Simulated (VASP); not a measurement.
# Ti6O: vacancies and antisites compared, part 2 of 3

Aim: formation energies of the vacancies and antisites of Ti6O, in the two limits of its composition. The start is a cell from a database of measured crystal structures.

VASP 6.6.1, plane waves and PAW; the level of theory is named at each step.

So far, formation energy of the neutral defect (eV): step 7 (this defect's formation energies, 41 atoms, defect vacancy …) 2.79.

### 8. The defect cell, 41 atoms, defect O vacancy

This step: PBEsol, no spin polarisation; plane waves and PAW (Ti, O) (VASP 6.6.1).

System of this step: Ti36O5. The cell holds 41 atoms: 36 Ti and 5 O. Cell: a = 6.883 Å, b = 6.883 Å, c = 15.115 Å, α = 68.5°, β = 68.5°, γ = 78.7°. It derives from Ti6O. Nearest the centre at fractional (0.000, 0.000, 0.000): Ti25 at 2.07 Å, Ti13 at 2.07 Å, Ti31 at 2.07 Å, Ti7 at 2.07 Å, Ti3 at 2.07 Å, Ti22 at 2.07 Å, Ti30 at 3.58 Å, Ti15 at 3.58 Å.

The input, INCAR:

```
SYSTEM = Ti36O5
PREC = Normal
ENCUT = 400
EDIFF = 1E-05
NELM = 120
ISMEAR = 1
SIGMA = 0.2
LREAL = Auto
ALGO = Fast
GGA = PS
LASPH = .TRUE.
LORBIT = 11
LWAVE = .FALSE.
LCHARG = .TRUE.
KPAR = 4
NCORE = 2
IBRION = 2
NSW = 50
ISIF = 2
EDIFFG = -0.03
POTIM = 0.4
MAXMIX = 40
ISYM = 2
```

The input, POSCAR:

```
Ti36O5
1.0
   -2.5191074978      4.3632221759      4.6901331782
    5.0382149956      0.0000000000      4.6901331782
    7.5573224934     13.0896665277      0.0000000000
Ti O
36 5
Direct
    0.3698379300      0.3698379300      0.9873385900
    0.3698379300      0.3698379300      0.3206719300
    0.8698379300      0.8698379300      0.1540052600
    0.3698379300      0.3698379300      0.6540052600
    0.8698379300      0.8698379300      0.4873385900
    0.8698379300      0.8698379300      0.8206719200
    0.0357647800      0.7039110800      0.9880784100
    0.0357647800      0.7039110800      0.3214117400
    0.5357647800      0.2039110800      0.1547450700
    0.0357647800      0.7039110800      0.6547450700
    0.5357647800      0.2039110800      0.4880784100
    0.5357647800      0.2039110800      0.8214117400
    0.7039110800      0.0357647800      0.9880784100
    0.7039110800      0.0357647800      0.3214117400
    0.2039110800      0.5357647800      0.1547450700
    0.7039110800      0.0357647800      0.6547450700
    0.2039110800      0.5357647800      0.4880784100
    0.2039110800      0.5357647800      0.8214117400
    0.1301620700      0.1301620700      0.1793280800
    0.1301620700      0.1301620700      0.5126614100
    0.6301620700      0.6301620700      0.3459947400
    0.1301620700      0.1301620700      0.8459947400
    0.6301620700      0.6301620700      0.6793280800
    0.6301620700      0.6301620700      0.0126614100
    0.2960889200      0.9642352200      0.0119215900
    0.2960889200      0.9642352200      0.3452549300
    0.7960889200      0.4642352200      0.1785882600
    0.2960889200      0.9642352200      0.6785882600
    0.7960889200      0.4642352200      0.5119215900
    0.7960889200      0.4642352200      0.8452549300
    0.9642352200      0.2960889200      0.0119215900
    0.9642352200      0.2960889200      0.3452549300
    0.4642352200      0.7960889200      0.1785882600
    0.9642352200      0.2960889200      0.6785882600
    0.4642352200      0.7960889200      0.5119215900
    0.4642352200      0.7960889200      0.8452549300
    0.0000000000      0.0000000000      0.3333333300
    0.5000000000      0.5000000000      0.1666666700
    0.0000000000      0.0000000000      0.6666666700
    0.5000000000      0.5000000000      0.5000000000
    0.5000000000      0.5000000000      0.8333333300
```

The input, KPOINTS:

```
Automatic mesh
0
Gamma
4 4 2
0 0 0
```

The projector-augmented-wave data sets are Ti and O (PBE family, release 64).

Launch:

```console
> mpirun -np 8 vasp_std
```

The job ended after 8.1 min (8 MPI ranks of AMD EPYC 7R43, shared host; peak memory 3 GiB).

The run keeps the 4 symmetry operations of its start, so it cannot find a distortion of lower symmetry.

Relaxation path:

```csv
step,energy less that of the first step (eV),largest force (eV/Å)
1,0.0000,0.2011
2,-0.0121,0.0822
3,-0.0134,0.0651
4,-0.0159,0.0498
5,-0.0176,0.0272
```

The atoms that moved most (Å):

```csv
atom,dx,dy,dz,length
Ti30,-0.006,0.016,-0.004,0.018
Ti15,0.006,-0.016,0.004,0.018
Ti36,0.017,0.003,-0.004,0.018
Ti9,-0.017,-0.003,0.004,0.018
Ti6,0.008,0.014,0.002,0.017
Ti19,-0.008,-0.014,-0.002,0.017
Ti3,-0.001,-0.001,0.014,0.014
Ti22,0.001,0.001,-0.014,0.014
```

Numbers from this step:

```yaml
electronic_cycles: 47
electrons: 174
free_energy_toten: -353.9220 eV
energy_at_zero_smearing: -353.9538 eV
fermi_energy: 3.462 eV
```

Valence density in the ac plane at fractional y = 0.000, through the centre, with atoms of Ti and O within 0.45 Å of it. It is the smooth field of the valence electrons, not physical close to the nuclei.

Ten steps, logarithmic in the rise over the least value, from '0' (0.2 e/Å³) to '9' (5.6 e/Å³), each cell a mean:
```
0000244310013553100
0000112110000122100
1111111111000000000
0111111111000000100
0000000000111111211
0000000000111111111
5311332100112211356
9843455310134543479
9853244310013553258
4431112110000121012
0111111111000000000
0112111110000000000
0000000000111111210
0000000000111111111
5311332100112211356
9853455310124543479
9863344310013553258
4431112110000121012
0111111111000000000
0112111110000000000
0000000000111111211
0000000000111111111
0001332100012210000
0002455310124542000
```
Columns run along a (6.9 Å), rows up along c (15.1 Å). Atoms in or near the plane, at fractional coordinates: Ti at (0.70, 0.99), Ti at (0.70, 0.32), Ti at (0.70, 0.66), Ti at (0.30, 0.01), Ti at (0.30, 0.34), Ti at (0.30, 0.68), O at (0.00, 0.33), O at (0.00, 0.67).

The run ended after 5 ionic steps, 0.018 eV below its first step, once the forces on the free atoms met EDIFFG = -0.03.

The 6 first neighbours (Ti) lie 2.07 Å from the site in the perfect crystal and 2.07 Å on average after the relaxation (-0.2 %).

### 9. Energies of this defect, 41 atoms, defect vacancy, element O

This step: point defect, PBEsol; plane waves and PAW (VASP 6.6.1).

This step runs nothing: it gathers the runs above.

This step gave:

```
formation energy of the neutral defect : 6.180 eV
```

Formation energy:

```csv
formation energy (eV),largest move (Å)
6.18,0.0177
```

The formation energy is the energy of the relaxed defect cell less that of the perfect cell, with each removed atom booked to its reference and each added atom taken from it.

References, in eV an atom: O -5.126 (O2 molecule) and Ti -8.282 (crystal P6_3/mmc). They were run at the supercell's cutoff and functional, without U, and count each element from its own phase.

### 10. Relaxing the defect, 42 atoms, defect Ti on the O site, spin collinear

This step: PBEsol, spin-polarised, with small moments to start from; plane waves and PAW (Ti, O) (VASP 6.6.1).

System of this step: Ti37O5. The cell holds 42 atoms: 37 Ti and 5 O. Its edges and angles: a = 6.883 Å, b = 6.883 Å, c = 15.115 Å, α = 68.5°, β = 68.5°, γ = 78.7°. It derives from Ti6O. Nearest the centre at fractional (0.000, 0.000, 0.000): Ti37 at 0.00 Å, Ti25 at 2.07 Å, Ti13 at 2.07 Å, Ti31 at 2.07 Å, Ti7 at 2.07 Å, Ti3 at 2.07 Å, Ti22 at 2.07 Å, Ti30 at 3.58 Å.

Changes to INCAR since step 8:

```diff
@@ -1,2 +1,2 @@
-SYSTEM = Ti36O5
+SYSTEM = Ti37O5
 PREC = Normal
@@ -10,3 +10,6 @@
 GGA = PS
+ISPIN = 2
+MAGMOM = 0 0 0 0 0 0 0 0 0 0 0 0 0.6 0 0 0 0 0 0 0 0 0 0 0 0.6 0 0 0 0 0 0.6 0 0 0 0 0 0.6 0 0 0 0 0
 LASPH = .TRUE.
+LMAXMIX = 4
 LORBIT = 11
```

Changes to POSCAR since step 8:

```diff
@@ -1,2 +1,2 @@
-Ti36O5
+Ti37O5
 1.0
@@ -6,3 +6,3 @@
 Ti O
-36 5
+37 5
 Direct
@@ -44,2 +44,3 @@
     0.4642352200      0.7960889200      0.8452549300
+    0.0000000000      0.0000000000      0.0000000000
     0.0000000000      0.0000000000      0.3333333300
```

KPOINTS is that of step 8.

Launch:

```console
> mpirun -np 8 vasp_std
```

Run time: 37 min. Hardware: 8 MPI ranks; peak memory 5.4 GiB.

The moments of the start collapse, so the state is non-magnetic; other starts or orders were not tried.

Step by step:

```csv
step,energy less that of the first step (eV),largest force (eV/Å)
1,0.0000,3.2851
2,-1.7290,1.4583
3,-2.0725,0.6213
4,-2.1842,0.3131
5,-2.2355,0.2507
6,-2.2757,0.1035
7,-2.2798,0.1215
8,-2.2898,0.0622
9,-2.2921,0.0385
10,-2.2922,0.0379
11,-2.2933,0.0259
```

The atoms that moved most (Å):

```csv
atom,dx,dy,dz,length
Ti3,0.126,0.219,-0.152,0.295
Ti22,-0.126,-0.219,0.152,0.295
Ti31,0.183,0.002,0.113,0.215
Ti25,-0.090,0.159,0.113,0.215
Ti7,-0.183,-0.002,-0.113,0.215
Ti13,0.090,-0.159,-0.113,0.215
Ti33,0.014,0.058,-0.022,0.064
Ti27,0.043,0.041,-0.022,0.064
```

The spin moment in the PAW sphere vanishes on all atoms.

The run ended after 11 ionic steps, 2.293 eV below its first step, once the forces on the free atoms met EDIFFG = -0.03.

The 6 first neighbours (Ti) lie 2.07 Å from the site in the perfect crystal and 2.31 Å on average after the relaxation (+11.6 %).

### 11. This defect's formation energies, 42 atoms, defect substitution, element O

This step: point defect, PBEsol; plane waves and PAW (VASP 6.6.1).

This step runs nothing: it gathers the runs above.

E_f is E(defect cell) less E(perfect cell), corrected for the atoms exchanged with their references.

References, in eV an atom: O -5.126 (O2 molecule) and Ti -8.282 (crystal P6_3/mmc). They were run at the supercell's cutoff and functional, without U, and count each element from its own phase.

### 12. Relaxing the defect, 42 atoms, defect O on the Ti site

This step: PBEsol, no spin polarisation; plane waves and PAW (O, Ti) (VASP 6.6.1).

System of this step: Ti5O. The cell holds 42 atoms: 7 O and 35 Ti. Its edges and angles: a = 6.883 Å, b = 6.883 Å, c = 15.115 Å, α = 68.5°, β = 68.5°, γ = 78.7°. It derives from Ti6O. Nearest the centre at fractional (0.370, 0.370, 0.987): O1 at 0.00 Å, O7 at 2.07 Å, Ti31 at 2.80 Å, Ti37 at 2.80 Å, Ti25 at 2.82 Å, Ti18 at 2.90 Å, Ti24 at 2.90 Å, Ti15 at 2.92 Å.

The input, INCAR:

```
SYSTEM = Ti5O
PREC = Normal
ENCUT = 400
EDIFF = 1E-05
NELM = 120
ISMEAR = 1
SIGMA = 0.2
LREAL = Auto
ALGO = Fast
GGA = PS
LASPH = .TRUE.
LORBIT = 11
LWAVE = .FALSE.
LCHARG = .TRUE.
KPAR = 4
NCORE = 2
IBRION = 2
NSW = 50
ISIF = 2
EDIFFG = -0.03
POTIM = 0.4
MAXMIX = 40
ISYM = 2
```

Changes to POSCAR since step 10:

```diff
@@ -1,2 +1,2 @@
-Ti37O5
+Ti5O
 1.0
@@ -5,6 +5,12 @@
     7.5573224934     13.0896665277      0.0000000000
-Ti O
-37 5
+O Ti
+7 35
 Direct
     0.3698379300      0.3698379300      0.9873385900
+    0.0000000000      0.0000000000      0.0000000000
+    0.0000000000      0.0000000000      0.3333333300
+    0.5000000000      0.5000000000      0.1666666700
+    0.0000000000      0.0000000000      0.6666666700
+    0.5000000000      0.5000000000      0.5000000000
+    0.5000000000      0.5000000000      0.8333333300
     0.3698379300      0.3698379300      0.3206719300
@@ -44,7 +50 @@
     0.4642352200      0.7960889200      0.8452549300
-    0.0000000000      0.0000000000      0.0000000000
-    0.0000000000      0.0000000000      0.3333333300
-    0.5000000000      0.5000000000      0.1666666700
-    0.0000000000      0.0000000000      0.6666666700
-    0.5000000000      0.5000000000      0.5000000000
-    0.5000000000      0.5000000000      0.8333333300
```

KPOINTS is that of step 10.

Potentials, in the order of the species: O and Ti (PBE family, release 64).

Launch:

```console
> mpirun -np 8 vasp_std
```

Elapsed: 50 min, on 8 MPI ranks; peak memory 3 GiB.

The stop cut the electronic loop of the last step short, so that step is set aside; the step before it may be unsound too where the loop had begun to diverge.

The run met its time limit with a largest force of 0.60 eV/Å at its last finished step, so it is continued.

### 13. Going on with the relaxation

The relaxation goes on from its last finished geometry.

Changes to INCAR since step 12:

```diff
@@ -20,3 +20,3 @@
 EDIFFG = -0.03
-POTIM = 0.4
+POTIM = 0.25
 MAXMIX = 40
```

The input, POSCAR:

```
Ti5O
1.0
   -2.5191074978      4.3632221759      4.6901331782
    5.0382149956      0.0000000000      4.6901331782
    7.5573224934     13.0896665277      0.0000000000
O Ti
7 35
Direct
    0.2864481030      0.2864481030      0.0655431107
    0.0173961040      0.0173961040      0.9996818551
    0.9867281811      0.9867281811      0.3411770692
    0.4976677625      0.4976677625      0.1550097921
    0.0033586792      0.0033586792      0.6644553891
    0.4959181686      0.4959181686      0.4987701727
    0.5139272161      0.5139272161      0.8260853382
    0.3602712601      0.3602712601      0.3091831028
    0.8705180121      0.8705180121      0.1527532104
    0.3723757435      0.3723757435      0.6531601898
    0.8654522876      0.8654522876      0.4889901537
    0.8764414244      0.8764414244      0.8185901511
    0.0402353715      0.7304341331      0.9814044467
    0.0301393689      0.6965125418      0.3199290160
    0.5261888731      0.2086417786      0.1308269951
    0.0386325022      0.7024672784      0.6566048871
    0.5313793614      0.1981836509      0.4871725569
    0.5410883081      0.2140143705      0.8230566947
    0.7304341331      0.0402353715      0.9814044467
    0.6965125418      0.0301393689      0.3199290160
    0.2086417786      0.5261888731      0.1308269951
    0.7024672784      0.0386325022      0.6566048871
    0.1981836509      0.5313793614      0.4871725569
    0.2140143705      0.5410883081      0.8230566947
    0.1115995617      0.1115995617      0.1917996196
    0.1317112740      0.1317112740      0.5102159603
    0.6216832561      0.6216832561      0.3445195099
    0.1437998799      0.1437998799      0.8451478566
    0.6383368801      0.6383368801      0.6749139866
    0.6506518122      0.6506518122      0.0070379193
    0.3105241608      0.0046778230      0.0143408051
    0.2947525894      0.9561440496      0.3419394563
    0.7827843177      0.4608102826      0.1830446967
    0.2988370190      0.9667977377      0.6783765052
    0.7936942364      0.4622271291      0.5102329273
    0.7962835617      0.4702639487      0.8495538244
    0.0046778230      0.3105241608      0.0143408051
    0.9561440496      0.2947525894      0.3419394563
    0.4608102826      0.7827843177      0.1830446967
    0.9667977377      0.2988370190      0.6783765052
    0.4622271291      0.7936942364      0.5102329273
    0.4702639487      0.7962835617      0.8495538244
```

KPOINTS is that of step 12.

Launch:

```console
> mpirun -np 8 vasp_std
```

Run time: 16 min. Hardware: 8 MPI ranks; peak memory 3 GiB; 2.1 h of CPU time.

Relaxation path:

```csv
step,energy less that of the first step (eV),largest force (eV/Å)
1,0.0000,0.5996
2,-0.0120,0.2764
3,-0.0145,0.3288
4,-0.0254,0.3062
5,-0.0459,0.2127
6,-0.0313,0.3972
7,-0.0498,0.2499
8,-0.0611,0.1642
9,-0.0710,0.1401
10,-0.0779,0.1228
11,-0.0815,0.1320
12,-0.0875,0.0988
13,-0.0895,0.2281
14,-0.0925,0.0865
15,-0.0927,0.0641
16,-0.0938,0.0322
17,-0.0942,0.0438
18,-0.0946,0.0191
```

The atoms that moved most (Å):

```csv
atom,dx,dy,dz,length
O1,-0.042,-0.073,-0.106,0.135
Ti15,-0.015,-0.110,-0.018,0.112
Ti21,-0.088,-0.068,-0.018,0.112
Ti31,0.024,0.045,0.071,0.087
Ti37,0.026,0.043,0.071,0.087
O2,0.030,0.053,0.048,0.077
Ti25,0.022,0.038,-0.061,0.075
Ti19,-0.015,0.040,0.040,0.059
```

Numbers from this step:

| Quantity | Value |
| --- | --- |
| electronic cycles | 162 |
| electrons | 182 |
| free energy (TOTEN) | -363.3490 eV |
| energy at zero smearing | -363.3630 eV |
| Fermi energy | 3.452 eV |

Valence density in the ab plane at fractional z = 0.987, through the centre, with atoms of O and Ti within 0.45 Å of it. It is the smooth field of the valence electrons, not physical close to the nuclei.

Values in e/Å³, 10 rows by 16 columns, each cell a mean:
```
1.5 1.4 0.5 0.2 0.2 0.3 0.3 0.2 0.2 0.2 0.2 0.4 0.5 0.3 0.3 0.6
0.5 0.4 0.2 0.1 0.1 0.1 0.1 0.1 0.2 0.2 0.2 0.2 0.2 0.2 0.2 0.3
1.0 0.9 0.4 0.2 0.1 0.1 0.1 0.1 0.2 0.4 0.6 0.5 0.3 0.2 0.3 0.5
0.4 0.4 0.3 0.2 0.1 0.1 0.1 0.1 0.2 0.4 0.8 0.7 0.3 0.2 0.2 0.2
0.2 0.2 0.2 0.1 0.1 0.1 0.1 0.1 0.1 0.2 0.2 0.3 0.2 0.2 0.2 0.2
0.4 0.3 0.2 0.1 0.1 0.1 0.1 0.1 0.1 0.1 0.1 0.1 0.1 0.1 0.2 0.3
0.7 0.6 0.3 0.2 0.2 0.2 0.1 0.1 0.1 0.1 0.1 0.1 0.1 0.1 0.2 0.4
0.4 0.4 0.2 0.2 0.2 0.2 0.1 0.1 0.1 0.1 0.1 0.2 0.2 0.1 0.1 0.2
1.5 0.9 0.3 0.2 0.3 0.3 0.2 0.2 0.2 0.2 0.3 0.5 0.4 0.2 0.3 0.8
5.6 3.9 0.9 0.3 0.5 0.8 0.6 0.3 0.2 0.2 0.4 0.9 0.9 0.4 0.5 2.1
```
Columns run along a (6.9 Å), rows up along b (6.9 Å). Atoms in or near the plane, at fractional coordinates: O at (0.02, 0.02), Ti at (0.04, 0.74), Ti at (0.74, 0.04), Ti at (0.65, 0.65), Ti at (0.32, 0.01), Ti at (0.01, 0.32).

The run ended after 18 ionic steps, 0.095 eV below its first step, once the forces on the free atoms met EDIFFG = -0.03.

O left its start by 1.12 Å, and its nearest neighbours now lie at 1.97, 2.10 and 2.10 Å.

[end of part 2 of 3]

[Lines on the potential files, build, host, timing and source positions are cut from VASP's logs without a mark.]

[Logs are printed without paths, hosts, clocks, repeated set-up lines and the standing remarks that a program may print on its own settings, such as how far it seeks lower states.]

[Hosts, paths, dates, database ids (printed as entryN), source tags and the programs' standing remarks are cut or masked in the printed files.]

[Runs that stopped without an error message from VASP are left out.]

[In band tables of VASP the shares of atoms and orbitals are scaled to a sum of 1 inside the atoms' spheres.]
